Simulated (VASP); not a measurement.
# Li5Sn2 (R-3m) in VASP: notebook

The runs below take Li5Sn2 through single point, relaxation of volume and atoms at fixed shape, with PBEsol.

Everything below comes from runs of VASP 6.6.1. Logs are shortened: lines on timing, memory, paths and dates and some standing lists are left out, and cuts for length are marked.

## (1) The cell of the first run

Symmetry: R-3m, No. 166, trigonal system. The conventional cell has a = 4.671 Å, b = 4.671 Å, c = 19.540 Å, α = 90.00°, β = 90.00°, γ = 120.00°. Within 3.8 Å of Li (site symmetry -3m) lie 8 Li at 2.85 Å and 6 Sn at 3.25 Å. Li (site symmetry 3m) has 4 Sn at 2.74 to 2.84 Å and 10 Li at 2.74 to 3.32 Å within 3.6 Å. Within 3.6 Å of Li (site symmetry 3m) lie 8 Li at 2.74 to 3.32 Å and 6 Sn at 2.89 to 3.27 Å. Sn (site symmetry 3m) has 13 Li at 2.74 to 3.27 Å and 1 Sn at 2.88 Å within 3.6 Å.

## (2) Single point, PBEsol

Contents of INCAR:

```
SYSTEM = Li5Sn2
PREC = Accurate
ENCUT = 520
EDIFF = 1E-6
ISMEAR = -1
SIGMA = 0.1
LREAL = .FALSE.
LASPH = .TRUE.
NELM = 100
ALGO = Normal
ISIF = 2
LWAVE = .FALSE.
LCHARG = .TRUE.
GGA = PS
LELF = .TRUE.
LVHAR = .TRUE.
NBANDS = 30
```

Contents of KPOINTS:

```
regular mesh
0
G
  7 7 7
  0 0 0
```

Contents of POSCAR:

```
Li5Sn2
1.0
    2.3352914224      1.3482811313      6.5131970802
   -2.3352914224      1.3482811313      6.5131970802
    0.0000000000     -2.6965622627      6.5131970802
Li Sn
5 2
Direct
    0.5000000000      0.5000000000      0.5000000000
    0.2137928904      0.2137928904      0.2137928904
    0.7862071096      0.7862071096      0.7862071096
    0.3539739402      0.3539739402      0.3539739402
    0.6460260598      0.6460260598      0.6460260598
    0.0736433075      0.0736433075      0.0736433075
    0.9263566925      0.9263566925      0.9263566925
```

Potentials or basis: VASP PAW PBE potentials, release 64 (Li_sv, Sn_d).

The run is started by

```
$ cat potpaw_PBE.64/Li_sv/POTCAR potpaw_PBE.64/Sn_d/POTCAR > POTCAR
$ mpirun -np 1 vasp_std > vasp.out
```

OUTCAR:

```text
SYSTEM = Li5Sn2
   PREC = Accurate
   ENCUT = 520
   EDIFF = 1E-6
   ISMEAR = -1
   LREAL = .FALSE.
   LASPH = .TRUE.
   NELM = 100
   ISIF = 2
   GGA = PS

 ion  position               nearest neighbor table
   1  0.500  0.500  0.500-
   2  0.214  0.214  0.214-   6 2.74   7 2.84   7 2.84   7 2.84
   3  0.786  0.786  0.786-   7 2.74   6 2.84   6 2.84   6 2.84
   4  0.354  0.354  0.354-   6 2.89   6 2.89   6 2.89
   5  0.646  0.646  0.646-   7 2.89   7 2.89   7 2.89
   6  0.074  0.074  0.074-   2 2.74   3 2.84   3 2.84   3 2.84   7 2.88   4 2.89   4 2.89   4 2.89

   7  0.926  0.926  0.926-   3 2.74   2 2.84   2 2.84   2 2.84   6 2.88   5 2.89   5 2.89   5 2.89

  LATTYP: Found a trigonal (rhomboedric) cell.
 ALAT       =     7.0493392770
 COS(alpha) =     0.7805096972

  Lattice vectors:

 A1 = (   2.3352914224,   1.3482811313,   6.5131970802)
 A2 = (  -2.3352914224,   1.3482811313,   6.5131970802)
 A3 = (   0.0000000000,  -2.6965622627,   6.5131970802)

Analysis of symmetry for initial positions (statically):
=====================================================================
 Subroutine PRICEL returns:
 Original cell was already a primitive cell.

 Routine SETGRP: Setting up the symmetry group for a
 trigonal (rhombohedral) supercell.

 Subroutine GETGRP returns: Found 12 space group operations
 (whereof 12 operations were pure point group operations)
 out of a pool of 12 trial point group operations.

The static configuration has the point symmetry D_3d.

Analysis of symmetry for dynamics (positions and initial velocities):
=====================================================================
 Subroutine PRICEL returns:
 Original cell was already a primitive cell.

 Routine SETGRP: Setting up the symmetry group for a
 trigonal (rhombohedral) supercell.

 Subroutine GETGRP returns: Found 12 space group operations
 (whereof 12 operations were pure point group operations)
 out of a pool of 12 trial point group operations.

The dynamic configuration has the point symmetry D_3d.

 Subroutine INISYM returns: Found 12 space group operations
 (whereof 12 operations are pure point group operations),
 and found     1 'primitive' translations

----------------------------------------------------------------------------------------

                                     Primitive cell

  volume of cell :     123.0459

  direct lattice vectors                    reciprocal lattice vectors
     2.335291422  1.348281131  6.513197080     0.214106041  0.123614180  0.051178143
    -2.335291422  1.348281131  6.513197080    -0.214106041  0.123614180  0.051178143
     0.000000000 -2.696562263  6.513197080     0.000000000 -0.247228360  0.051178143

  length of vectors
     7.049339277  7.049339277  7.049339277     0.252469928  0.252469928  0.252469928

  position of ions in fractional coordinates (direct lattice)
     0.500000000  0.500000000  0.500000000
     0.213792890  0.213792890  0.213792890
     0.786207110  0.786207110  0.786207110
     0.353973940  0.353973940  0.353973940
     0.646026060  0.646026060  0.646026060
     0.073643307  0.073643307  0.073643307
     0.926356693  0.926356693  0.926356693

  ion indices of the primitive-cell ions
   primitive index   ion index
                 1           1
                 2           2
                 3           3
                 4           4
                 5           5
                 6           6
                 7           7

----------------------------------------------------------------------------------------

 KPOINTS: regular mesh

Automatic generation of k-mesh.
 Grid dimensions read from file:
 generate k-points for:    7    7    7

 Generating k-lattice:

  Cartesian coordinates                     Fractional coordinates (reciprocal lattice)
     0.030586577  0.017659169  0.007311163     0.142857143 -0.000000000 -0.000000000
    -0.030586577  0.017659169  0.007311163    -0.000000000  0.142857143 -0.000000000
     0.000000000 -0.035318337  0.007311163    -0.000000000 -0.000000000  0.142857143

  Length of vectors
     0.036067133  0.036067133  0.036067133

  Shift w.r.t. Gamma in fractional coordinates (k-lattice)
     0.000000000  0.000000000  0.000000000

 Subroutine IBZKPT returns following result:
 ===========================================

 Found     44 irreducible k-points:

 Following reciprocal coordinates:
            Coordinates               Weight
  0.000000  0.000000  0.000000      1.000000
  0.142857  0.000000  0.000000      6.000000
  0.285714  0.000000  0.000000      6.000000
  0.428571 -0.000000  0.000000      6.000000
  0.142857  0.142857  0.000000      6.000000
  0.285714  0.142857  0.000000     12.000000
[... 16 lines left out ...]
  0.285714  0.285714  0.142857      6.000000
  0.428571  0.285714  0.142857     12.000000
 [... further k-points ...]
   k-points           NKPTS =     44   k-points in BZ     NKDIM =     44   number of bands    NBANDS=     30
   number of dos      NEDOS =    301   number of ions     NIONS =      7
   total plane-waves  NPLWV = 157464
   dimension x,y,z NGX =    54 NGY =   54 NGZ =   54
   dimension x,y,z NGXF=   108 NGYF=  108 NGZF=  108
   ions per type =               5   2
   NGX,Y,Z   is equivalent  to a cutoff of  12.73, 12.73, 12.73 a.u.
   NGXF,Y,Z  is equivalent  to a cutoff of  25.47, 25.47, 25.47 a.u.
 SYSTEM =  Li5Sn2
   PREC   = accura    normal or accurate (medium, high low for compatibility)
   ISTART =      0    job   : 0-new  1-cont  2-samecut
   ICHARG =      2    charge: 1-file 2-atom 10-const
   ISPIN  =      1    spin polarized calculation?
   LNONCOLLINEAR =      F non collinear calculations
   LSORBIT =      F    spin-orbit coupling
   LASPH  =      T    aspherical Exc in radial PAW
   ENCUT  =  520.0 eV  38.22 Ry    6.18 a.u.  13.11 13.11 13.11*2*pi/ulx,y,z
   NELM   =    100;   NELMIN=  2; NELMDL= -5     # of ELM steps
   EDIFF  = 0.1E-05   stopping-criterion for ELM
   LREAL  =      F    real-space projection
   EDIFFG = 0.1E-04   stopping-criterion for IOM
   NSW    =      0    number of steps for IOM
   IBRION =     -1    ionic relax: 0-MD 1-quasi-New 2-CG
   NFREE  =      0    steps in history (QN), initial steepest desc. (CG)
   ISIF   =      2    stress and relaxation
   ISYM   =      2    0-nonsym 1-usesym 2-fastsym
   POTIM  = 0.5000    time-step for ionic-motion
   TEBEG  =    0.0;   TEEND  =   0.0 temperature during run
   PSTRESS=    0.0 pullay stress
   NELECT =      43.0000    total number of electrons
   NUPDOWN=      -1.0000    fix difference up-down
   EMIN   =  10.00;   EMAX   =-10.00  energy-range for DOS
   EFERMI =   0.00;   METHOD = LEGACY
   ISMEAR =    -1;   SIGMA  =   0.10  broadening in eV -4-tet -1-fermi 0-gaus
   EFERMI_NEDOS =   21; number of points for ismear=-14 and -15
   IALGO  =     38    algorithm
   IMIX   =      4    mixing-type and parameters
     AMIX     =   0.40;   BMIX     =  1.00
     AMIX_MAG =   1.60;   BMIX_MAG =  1.00
  volume/ion in A,a.u.               =      17.58       118.62
  Fermi-wavevector in a.u.,A,eV,Ry     =   1.153122  2.179085 18.091540  1.329691
  Thomas-Fermi vector in A             =   2.289768
   LORBIT       =      0    0 simple, 1 ext, 2 COOP (PROOUT), +10 PAW based schemes
   GGA     = PS    functional components
   LHFCALC =     F    Hartree Fock is set to
   AEXX    =    0.0000 exact exchange contribution
   IVDW    =     0    specifies the selected vdW correction
   LEPSILON=     F    determine dielectric tensor
   LRPA    =     F    only Hartree local field effects (RPA)
 non-spin polarized calculation
  energy-cutoff  :      520.00
  volume of cell :      123.05
 maximum number of plane-waves:      3336
 NGX is ok and might be reduce to    54
   NGX = 27   NGY = 27   NGZ = 27

 number of electron      43.0000003 magnetization

 Free energy of the ion-electron system (eV)
  ---------------------------------------------------
  ext. energy  EPLUGINS =         0.00000000
  ---------------------------------------------------
  free energy    TOTEN  =       -21.33961852 eV

  energy without entropy =      -21.29453696  energy(sigma->0) =      -21.31707774

 E-fermi :   4.5839     XC(G=0):  -9.0617

 val. band max:        4.5789655491   @ k =   0.4286   0.4286   0.2857
 cond. band min:       4.6050034021   @ k =  -0.2857   0.2857   0.2857
 fundamental gap:      0.0260378530
 Fermi energy:         4.5838752861

 k-point     1 :       0.0000    0.0000    0.0000
  band No.  band energies     occupation
      1     -41.5208      2.00000
      2     -41.2539      2.00000
      3     -41.2294      2.00000
      4     -41.0258      2.00000
      5     -41.0214      2.00000
      6     -16.5818      2.00000
[... 22 lines left out ...]
     29       9.0120      0.00000
     30       9.8062      0.00000

 k-point     2 :       0.1429    0.0000    0.0000
  band No.  band energies     occupation
      1     -41.5208      2.00000
      2     -41.2529      2.00000
      3     -41.2305      2.00000
      4     -41.0257      2.00000
      5     -41.0216      2.00000
      6     -16.5812      2.00000
[... 22 lines left out ...]
     29       8.9558      0.00000
     30      10.0901      0.00000

 k-point     3 :       0.2857    0.0000    0.0000
  band No.  band energies     occupation
      1     -41.5206      2.00000
      2     -41.2499      2.00000
      3     -41.2334      2.00000
      4     -41.0253      2.00000
      5     -41.0221      2.00000
      6     -16.5799      2.00000
[... 682 lines left out ...]
     29       8.8807      0.00000
     30       9.0516      0.00000

 k-point    24 :       0.4286    0.2857    0.1429
  band No.  band energies     occupation
      1     -41.5206      2.00000
      2     -41.2509      2.00000
      3     -41.2324      2.00000
      4     -41.0255      2.00000
      5     -41.0219      2.00000
      6     -16.5793      2.00000
[... 22 lines left out ...]
     29       9.4030      0.00000
     30       9.8875      0.00000

 [... further k-points ...]

------------------------ aborting loop because EDIFF is reached ----------------------------------------

  FORCE on cell =-STRESS in cart. coord.  units (eV):
  Direction    XX          YY          ZZ          XY          YZ          ZX
  --------------------------------------------------------------------------------------
  -------------------------------------------------------------------------------------
  Total       -0.1488445     -0.1488445      0.0937723      0.0000000     -0.0000000      0.0000000
  in kB       -1.9381014     -1.9381014      1.2210071      0.0000000     -0.0000000      0.0000000
  external PRESSURE =      -0.8850652 kB  Pullay stress =       0.0000000 kB

 VOLUME and BASIS-vectors are now :
 -----------------------------------------------------------------------------
  energy-cutoff  :      520.00
  volume of cell :      123.05
      direct lattice vectors                 reciprocal lattice vectors
     2.335291422  1.348281131  6.513197080     0.214106041  0.123614180  0.051178143
    -2.335291422  1.348281131  6.513197080    -0.214106041  0.123614180  0.051178143
     0.000000000 -2.696562263  6.513197080     0.000000000 -0.247228360  0.051178143

 POSITION                                       TOTAL-FORCE (eV/Angst)
 -----------------------------------------------------------------------------------
      0.00000     -0.00000      9.76980         0.000000      0.000000     -0.000000
      0.00000     -0.00000      4.17743        -0.000000     -0.000000      0.000126
      0.00000     -0.00000     15.36217        -0.000000      0.000000     -0.000126
      0.00000     -0.00000      6.91651        -0.000000      0.000000     -0.001099
      0.00000     -0.00000     12.62309        -0.000000     -0.000000      0.001099
      0.00000     -0.00000      1.43896        -0.000000      0.000000     -0.001247
      0.00000     -0.00000     18.10063        -0.000000     -0.000000      0.001247
 -----------------------------------------------------------------------------------
    total drift:                               -0.000000     -0.000000      0.000000

  FREE ENERGIE OF THE ION-ELECTRON SYSTEM (eV)
  ---------------------------------------------------
  free  energy   TOTEN  =       -21.3396185151 eV

  energy  without entropy=      -21.2945369648  energy(sigma->0) =      -21.31707774
```

Run time: 9.5 min. Hardware: 1 thread of Oxide Virtual Turin-like, shared host; peak memory 0.42 GiB.

Results:

```yaml
Free_energy: -21.3396 eV
Band_gap_on_the_k_mesh: zero (an odd number of electrons rules out a gap without spin polarisation)
```

Levels at points of the mesh, in eV from the Fermi level:
| k point | band 17 | band 18 | band 19 | band 20 | band 21 | band 22 | band 23 | band 24 | band 25 | band 26 |
| --- | --- | --- | --- | --- | --- | --- | --- | --- | --- | --- |
| (0.00, 0.00, 0.00) | -6.45 | -3.71 | -0.24 | -0.24 | 0.74 | 0.74 | 2.23 | 2.41 | 2.41 | 2.65 |

Caveat: the cutoff is under 1.25 times the usual one of these potentials, so pressure, stress and relaxed cells hold a basis-set (Pulay) error; the PAW data sets were made with another functional, which shifts forces and pressure a little; spin-orbit coupling is left out, which moves the levels of the heavy elements.

## (3) Relaxation of volume and atoms at fixed shape, PBEsol

This run uses another cell than the first one, of 18.37 Å³/atom.

Contents of INCAR:

```
SYSTEM = Li5Sn2
PREC = Accurate
ENCUT = 600
EDIFF = 1E-7
ISMEAR = -1
SIGMA = 0.1
LREAL = .False.
LASPH = .True.
NELM = 80
ALGO = Normal
ISIF = 8
LWAVE = .False.
LCHARG = .False.
GGA = PS
IBRION = 2
NSW = 80
EDIFFG = -0.02
```

Contents of KPOINTS:

```
regular mesh
0
Gamma
  7 7 7
  0 0 0
```

Contents of POSCAR:

```
Li5Sn2
1.0
    2.3700000000      1.3683200000      6.6100000000
   -2.3700000000      1.3683200000      6.6100000000
    0.0000000000     -2.7366400000      6.6100000000
Li Sn
5 2
Direct
    0.5000000000      0.5000000000      0.5000000000
    0.2100000000      0.2100000000      0.2100000000
    0.7900000000      0.7900000000      0.7900000000
    0.3520000000      0.3520000000      0.3520000000
    0.6480000000      0.6480000000      0.6480000000
    0.0727000000      0.0727000000      0.0727000000
    0.9273000000      0.9273000000      0.9273000000
```

Potentials or basis: VASP PAW PBE potentials, release 64 (Li_sv, Sn_d).

The run is started by

```
$ cat potpaw_PBE.64/Li_sv/POTCAR potpaw_PBE.64/Sn_d/POTCAR > POTCAR
$ mpirun -np 1 vasp_std > vasp.out
```

It took 72 min on 1 thread of Oxide Virtual Turin-like, shared host; peak memory 0.56 GiB.

It converged, with:

```yaml
Free_energy: -21.3478 eV
Relaxed_volume: 17.53 Å³/atom
Relaxed_cell: a = 7.043 Å, b = 7.043 Å, c = 7.043 Å, α = 38.69°, β = 38.69°, γ = 38.69°
Space_group_after_relaxing_to_0.1_Å: R-3m (No. 166)
Energy_gained_by_relaxing: 6.0 meV/atom
Ionic_steps: 13
Pressure_after_relaxing: 0.0 GPa
Largest_force_after_relaxing: 0.017 eV/Å
Band_gap_on_the_k_mesh: zero (an odd number of electrons rules out a gap without spin polarisation)
```

Forces on the atoms (eV/Å):
```
Li   0.000  0.000  0.000
Li   0.000  0.000  0.011
Li   0.000  0.000 -0.011
Li   0.000  0.000 -0.001
Li   0.000  0.000  0.001
Sn   0.000  0.000 -0.017
Sn   0.000  0.000  0.017
```

Stress tensor (GPa, compression positive):
```
-0.14  0.00  0.00
 0.00 -0.14  0.00
 0.00  0.00  0.18
```

The path:
```tsv
step	energy change (eV)	largest force (eV/Å)	pressure (GPa)	volume (Å³)
1	0.0000	0.1750	-1.37	128.61
2	-0.0221	0.1561	-0.71	125.70
3	-0.0312	0.1345	0.07	122.65
4	-0.0313	0.1407	0.14	122.38
5	-0.0352	0.1144	0.12	122.24
6	-0.0378	0.0992	0.10	121.98
7	-0.0401	0.0568	0.05	122.22
8	-0.0411	0.0382	0.00	122.50
9	-0.0411	0.0383	0.00	122.51
10	-0.0414	0.0300	0.01	122.52
11	-0.0417	0.0226	0.02	122.55
12	-0.0417	0.0277	0.02	122.56
13	-0.0418	0.0167	-0.03	122.72
```

Final structure:
```
Li Sn
1.0
     2.33323    1.34709    6.50745
    -2.33323    1.34709    6.50745
     0.00000   -2.69418    6.50745
Li Sn
5 2
Direct
  0.50000 0.50000 0.50000
  0.21362 0.21362 0.21362
  0.78638 0.78638 0.78638
  0.35388 0.35388 0.35388
  0.64612 0.64612 0.64612
  0.07372 0.07372 0.07372
  0.92628 0.92628 0.92628
```

Levels at points of the mesh, in eV from the Fermi level:
```csv
k point,band 18,band 19,band 20,band 21,band 22,band 23,band 24,band 25
"(0.00, 0.00, 0.00)",-3.72,-0.24,-0.24,0.74,0.74,2.24,2.42,2.42
```

Caveat: the cutoff is under 1.25 times the usual one of these potentials, so pressure, stress and relaxed cells hold a basis-set (Pulay) error; the PAW data sets were made with another functional, which shifts forces and pressure a little; spin-orbit coupling is left out, which moves the levels of the heavy elements.

The gap in the log of VASP goes by the Fermi energy; the results here count the filled bands.